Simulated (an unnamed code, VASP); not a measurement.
# Cross-check of Fe2B between VASP and the unnamed code, part 2 of 2

Aim: how closely do two programs agree when they are given the same cell, functional and k mesh? The cell is taken from a series of VASP runs on this material, whose earlier steps may have relaxed, scaled or displaced it; both programs get it as it stands. Other levels of theory on this material are compared in a session of their own.

VASP 6.6.1 and the unnamed code.

So far. Step 2 (unnamed code: single point, r2SCAN): The run ends at a pressure of -1.14 GPa, with forces up to 0.067 eV/Å.

### 3. VASP: single point, r2SCAN

Level of this step: r2SCAN, spin-polarised from a ferromagnetic start; plane waves and PAW (Fe, B) (VASP).

The same cell, functional, mesh and smearing now go to VASP, with its own data sets and cutoff.

Lines of VASP's logs that name or quote its potential files are left out.

Input file INCAR:

```
SYSTEM = Fe2B
PREC = Accurate
ENCUT = 400
EDIFF = 1E-06
NELM = 150
ISMEAR = 1
SIGMA = 0.15
LREAL = .FALSE.
ALGO = Normal
METAGGA = R2SCAN
LASPH = .TRUE.
NBANDS = 28
ISPIN = 2
MAGMOM = 3 3 3 3 0 0
LMAXMIX = 4
LORBIT = 11
LWAVE = .FALSE.
LCHARG = .FALSE.
KPAR = 4
```

Input file POSCAR:

```
Fe2B
1.0
   -2.5495000000      2.5495000000      2.1200000000
    2.5495000000     -2.5495000000      2.1200000000
    2.5495000000      2.5495000000     -2.1200000000
Fe B
4 2
Direct
    0.6670000000      0.8330000000      0.5000000000
    0.8330000000      0.3330000000      0.1660000000
    0.3330000000      0.1670000000      0.5000000000
    0.1670000000      0.6670000000      0.8340000000
    0.2500000000      0.2500000000      0.0000000000
    0.7500000000      0.7500000000      0.0000000000
```

Input file KPOINTS:

```
Automatic mesh
0
Gamma
10 10 10
0 0 0
```

Potentials, in the order of the species: Fe and B (PBE family, release 64).

Command:

```bash
$ mpirun -np 4 vasp_std
```

Numbers of over 12 decimals in the logs are rounded to 6 here.

The log of the run:

```text
[banner, memory and clock lines left out]
running    4 mpi-ranks, on    1 nodes
 distrk:  each k-point on    1 cores,    4 groups
 distr:  one band on    1 cores,    1 groups

 POSCAR found type information on POSCAR FeB
 POSCAR found :  2 types and       6 ions
|                                                                             |
|               ----> ADVICE to this user running VASP <----                  |
|                                                                             |
|     You enforced a specific xc type in the INCAR file but a different       |
|     [... a line on the potential file left out ...]
|     I HOPE YOU KNOW WHAT YOU ARE DOING!                                     |
|                                                                             |

 LDA part: xc-table for (None), standard interpolation
 POSCAR, INCAR and KPOINTS ok, starting setup
 FFT: planning ... GRIDC
 FFT: planning ... GRID_SOFT
 FFT: planning ... GRID
 WAVECAR not read
 entering main loop
       N       E                     dE             d eps       ncg     rms          rms(c)
DAV:   1     0.230429824453E+03    0.23043E+03   -0.14546E+04 11424   0.147E+03
DAV:   2    -0.619333732255E+02   -0.29236E+03   -0.27721E+03 11428   0.349E+02
DAV:   3    -0.837740518540E+02   -0.21841E+02   -0.19980E+02 13148   0.118E+02
DAV:   4    -0.847599309436E+02   -0.98588E+00   -0.96714E+00 15176   0.241E+01
DAV:   5    -0.847826134411E+02   -0.22682E-01   -0.22650E-01 14444   0.323E+00    0.334E+01
DAV:   6    -0.764610512724E+02    0.83216E+01   -0.10524E+02 15304   0.140E+02    0.198E+01
DAV:   7    -0.734268762248E+02    0.30342E+01   -0.16672E+01 14200   0.614E+01    0.114E+01
DAV:   8    -0.736008732447E+02   -0.17400E+00   -0.12322E+00 13532   0.754E+00    0.537E+00
DAV:   9    -0.735542592444E+02    0.46614E-01   -0.20841E-01 13432   0.511E+00    0.182E+00
DAV:  10    -0.735599752429E+02   -0.57160E-02   -0.33623E-02 13720   0.172E+00    0.571E-01
DAV:  11    -0.735614611106E+02   -0.14859E-02   -0.69384E-03 16148   0.754E-01    0.152E-01
DAV:  12    -0.735616202918E+02   -0.15918E-03   -0.45563E-04 12800   0.185E-01    0.911E-02
DAV:  13    -0.735618006977E+02   -0.18041E-03   -0.28632E-04 17104   0.138E-01    0.421E-02
DAV:  14    -0.735618124374E+02   -0.11740E-04   -0.63411E-05 13784   0.790E-02    0.248E-02
DAV:  15    -0.735618145861E+02   -0.21488E-05   -0.16154E-05 14612   0.364E-02    0.834E-03
DAV:  16    -0.735618135268E+02    0.10593E-05   -0.28335E-06  8060   0.136E-02    0.654E-03
DAV:  17    -0.735618160848E+02   -0.25580E-05   -0.15872E-06  6468   0.104E-02    0.252E-03
DAV:  18    -0.735618145787E+02    0.15061E-05   -0.53300E-07  6076   0.565E-03    0.133E-03
DAV:  19    -0.735618133998E+02    0.11789E-05   -0.74277E-08  5952   0.268E-03    0.509E-04
DAV:  20    -0.735618137159E+02   -0.31616E-06   -0.33620E-08  5912   0.176E-03
   1 F= -.73561814E+02 E0= -.73561395E+02  d E =-.125675E-02  mag=     9.2791
```

OUTCAR, selected parts (step 3):

```text
ion  position               nearest neighbor table
   1  0.667  0.833  0.500-   5 2.18   6 2.18   6 2.18   5 2.18   3 2.41   3 2.43   3 2.43   4 2.69
                             2 2.69   2 2.69   4 2.69   4 2.72   2 2.72   4 2.72   2 2.72
   2  0.833  0.333  0.166-   5 2.18   6 2.18   6 2.18   5 2.18   4 2.41   4 2.43   4 2.43   1 2.69
                             3 2.69   3 2.69   1 2.69   3 2.72   1 2.72   3 2.72   1 2.72
   3  0.333  0.167  0.500-   6 2.18   5 2.18   5 2.18   6 2.18   1 2.41   1 2.43   1 2.43   2 2.69
                             4 2.69   4 2.69   2 2.69   2 2.72   4 2.72   4 2.72   2 2.72
   4  0.167  0.667  0.834-   6 2.18   5 2.18   5 2.18   6 2.18   2 2.41   2 2.43   2 2.43   3 2.69
                             1 2.69   1 2.69   3 2.69   3 2.72   1 2.72   1 2.72   3 2.72
   5  0.250  0.250  0.000-   6 2.12   6 2.12   2 2.18   3 2.18   4 2.18   2 2.18   3 2.18   4 2.18
                             1 2.18   1 2.18
   6  0.750  0.750  0.000-   5 2.12   5 2.12   1 2.18   2 2.18   4 2.18   3 2.18   1 2.18   3 2.18
                             4 2.18   2 2.18

  LATTYP: Found a body centered tetragonal cell.
 ALAT       =     5.0990000000
 C/A-ratio  =     0.8315355952

 Subroutine GETGRP returns: Found 16 space group operations
 (whereof  8 operations were pure point group operations)

The static configuration has the point symmetry C_4h.
 The point group associated with its full space group is D_4h.

 Found    102 irreducible k-points:

   k-points           NKPTS =    102   k-points in BZ     NKDIM =    102   number of bands    NBANDS=     28

   dimension x,y,z NGX =    28 NGY =   28 NGZ =   28
   dimension x,y,z NGXF=    56 NGYF=   56 NGZF=   56

   ENCUT  =  400.0 eV  29.40 Ry    5.42 a.u.   6.82  6.82  6.82*2*pi/ulx,y,z

   NELECT =      38.0000    total number of electrons

 k-points in reciprocal lattice and weights: Automatic mesh
   0.00000000  0.00000000  0.00000000       0.001
   0.10000000  0.00000000 -0.00000000       0.008
   0.20000000  0.00000000 -0.00000000       0.008
   0.30000000  0.00000000  0.00000000       0.008
   0.40000000  0.00000000  0.00000000       0.008
   0.50000000  0.00000000 -0.00000000       0.004
   0.10000000  0.10000000 -0.00000000       0.008
   0.20000000  0.10000000 -0.00000000       0.016
   0.30000000  0.10000000 -0.00000000       0.016
[...]
-0.40000000 -0.40000000  0.40000000       0.002
   0.50000000  0.50000000  0.50000000       0.001

 average (electrostatic) potential at core
       1 -47.4913       2 -47.4913       3 -47.4913       4 -47.4913       5 -26.9331
       6 -26.9331

 E-fermi :   7.1820

 spin component 1
 k-point     1 :       0.0000    0.0000    0.0000
  band No.  band energies     occupation
    ...
     18       4.6233      1.00000
     19       5.2247      1.00000
     20       5.2247      1.00000
     21       5.6083      1.00000
     22       6.7164      1.00005
     23       8.0623     -0.00000
     24       8.0623     -0.00000
     25       9.8695     -0.00000
     26       9.8695     -0.00000
     27      10.9711      0.00000
    ...

 k-point     2 :       0.1000    0.0000   -0.0000
  band No.  band energies     occupation
    ...
     18       4.7338      1.00000
     19       5.2123      1.00000
     20       5.2252      1.00000
     21       5.5551      1.00000
     22       6.6515      1.00000
     23       7.7836     -0.00000
     24       7.8353     -0.00000
     25       9.5443     -0.00000
     26       9.8544     -0.00000
     27      11.1706      0.00000
    ...

 k-point     3 :       0.2000    0.0000   -0.0000
  band No.  band energies     occupation
    ...
     18       4.9028      1.00000
     19       5.1876      1.00000
     20       5.2349      1.00000
     21       5.4224      1.00000
     22       6.3238      1.00000
     23       7.2224      0.28082
     24       7.6496     -0.00005
     25       8.7234     -0.00000
     26       9.7252     -0.00000
     27      11.5273      0.00000
    ...

 k-point     4 :       0.3000    0.0000    0.0000
  band No.  band energies     occupation
    ...
     19       5.1505      1.00000
     20       5.2513      1.00000
     21       5.3231      1.00000
     22       5.8508      1.00000
     23       6.6959      1.00002
     24       7.5835     -0.00051
     25       7.9277     -0.00000
     26       9.4603     -0.00000
     27      11.8822      0.00000
     28      12.3395      0.00000

 k-point     5 :       0.4000    0.0000    0.0000
  band No.  band energies     occupation
    ...
     20       5.3499      1.00000
     21       5.3609      1.00000
     22       5.5226      1.00000
     23       6.2584      1.00000
     24       6.6326      1.00000
     25       8.2469     -0.00000
     26       9.0959     -0.00000
     27      12.4945      0.00000
     28      12.9105      0.00000

 k-point     6 :       0.5000    0.0000   -0.0000
  band No.  band energies     occupation
    ...
     20       5.3467      1.00000
     21       5.7818      1.00000
     22       5.7818      1.00000
     23       5.8565      1.00000
     24       5.8565      1.00000
     25       8.6757     -0.00000
     26       8.6757     -0.00000
     27      13.1702      0.00000
     28      13.1702      0.00000

  Total       -0.4490281     -0.4490281     -0.4727799      0.0000000     -0.0000000      0.0000000
  in kB      -13.0520360    -13.0520360    -13.7424345      0.0000000     -0.0000000      0.0000000
  external PRESSURE =     -13.2821688 kB  Pullay stress =       0.0000000 kB

  energy-cutoff  :      400.00
  volume of cell :       55.12
      direct lattice vectors                 reciprocal lattice vectors
    -2.549500000  2.549500000  2.120000000     0.000000000  0.196116886  0.235849057
     2.549500000 -2.549500000  2.120000000     0.196116886  0.000000000  0.235849057
     2.549500000  2.549500000 -2.120000000     0.196116886  0.196116886  0.000000000

 POSITION                                       TOTAL-FORCE (eV/Angst)
 -----------------------------------------------------------------------------------
      1.69797      0.85153      2.12000        -0.031803      0.031803      0.000000
     -0.85153      1.69797      2.12000        -0.031803     -0.031803      0.000000
      0.85153      1.69797      0.00000         0.031803     -0.031803     -0.000000
      3.40103      0.85153      0.00000         0.031803      0.031803     -0.000000
      0.00000      0.00000      1.06000         0.000000      0.000000     -0.000000
      0.00000      0.00000      3.18000        -0.000000      0.000000     -0.000000
 -----------------------------------------------------------------------------------
    total drift:                               -0.000000     -0.000000      0.000000

  FREE ENERGIE OF THE ION-ELECTRON SYSTEM (eV)
  ---------------------------------------------------
  free  energy   TOTEN  =       -73.5618137159 eV

  energy  without entropy=      -73.5605569618  energy(sigma->0) =      -73.56139480

 total charge
# of ion       s       p       d       tot
------------------------------------------
    1        0.471   0.684   6.278   7.434
    2        0.471   0.684   6.278   7.434
    3        0.471   0.684   6.278   7.434
    4        0.471   0.684   6.278   7.434
    5        0.694   1.130   0.000   1.824
    6        0.694   1.130   0.000   1.824
--------------------------------------------------
tot          3.274   4.997  25.112  33.383

 magnetization (x)
# of ion       s       p       d       tot
------------------------------------------
    1        0.004  -0.042   2.493   2.455
    2        0.004  -0.042   2.493   2.455
    3        0.004  -0.042   2.493   2.455
    4        0.004  -0.042   2.493   2.455
    5       -0.035  -0.142   0.000  -0.177
    6       -0.035  -0.142   0.000  -0.177
--------------------------------------------------
tot         -0.054  -0.453   9.972   9.465

[... 6 further parts left out ...]
```

SCAN-type functionals tend to overstate the moments of itinerant magnets.

### 4. Side by side

Known differences besides the potentials themselves: VASP keeps PBE cores, the unnamed code makes them for the functional; the data sets hold 70 valence electrons in the unnamed code (default PAW (the set named soft_2) files) and 38 in VASP; the cutoff is 500 eV in the unnamed code and 400 eV in VASP; site moments are counted in spheres of each program's own size. Total energies have different zeros and are not compared.

Compared:

```tsv
quantity	unnamed code	VASP	difference
pressure (GPa)	-1.14	-1.33	+0.19
pressure without the unnamed code's Pulay correction (GPa)	-1.33	-1.33	0.00
total moment (μB)	9.29	9.28	+0.01
moment on Fe1 (μB)	2.46	2.46	0.00
moment on Fe2 (μB)	2.46	2.46	0.00
moment on Fe3 (μB)	2.46	2.46	0.00
moment on Fe4 (μB)	2.46	2.46	0.00
moment on B5 (μB)	-0.18	-0.18	0.00
moment on B6 (μB)	-0.18	-0.18	0.00
```

Forces (eV/Å; atoms numbered as in POSCAR):

```tsv
atom	unnamed code x, y, z	VASP x, y, z
Fe1	-0.048, 0.048, 0.000	-0.032, 0.032, 0.000
Fe2	-0.048, -0.048, 0.000	-0.032, -0.032, 0.000
Fe3	0.048, -0.048, 0.000	0.032, -0.032, 0.000
Fe4	0.048, 0.048, 0.000	0.032, 0.032, 0.000
B5	0.000, 0.000, 0.000	0.000, 0.000, 0.000
B6	0.000, 0.000, 0.000	0.000, 0.000, 0.000
```

The forces differ by 11 meV/Å r.m.s., which is 49.7 % of the r.m.s. force of 0.02 eV/Å (both taken over all components). The unnamed code's pressure holds a Pulay correction of 0.19 GPa; VASP's holds none.

### 5. Summary of results

```
difference in total moment (single point, r2SCAN) : 0.0086 μB
r.m.s. force difference (single point, r2SCAN)    : 11 meV/Å
```

In words: The r.m.s. force difference is 11 meV/Å (single point, r2SCAN), within the 12 meV/Å picked in this series as the mark of a large difference. 7 further runs of this series are not shown here. How closely two codes agree says nothing of how well the functional describes the real material.

[Lines on the potential files, build, host, timing and source positions are cut from VASP's logs without a mark.]

[Logs are printed without paths, hosts, clocks, repeated set-up lines and the standing remarks that a program may print on its own settings, such as how far it seeks lower states.]

[Hosts, paths, dates, database ids (printed as entryN), source tags and the programs' standing remarks are cut or masked in the printed files.]
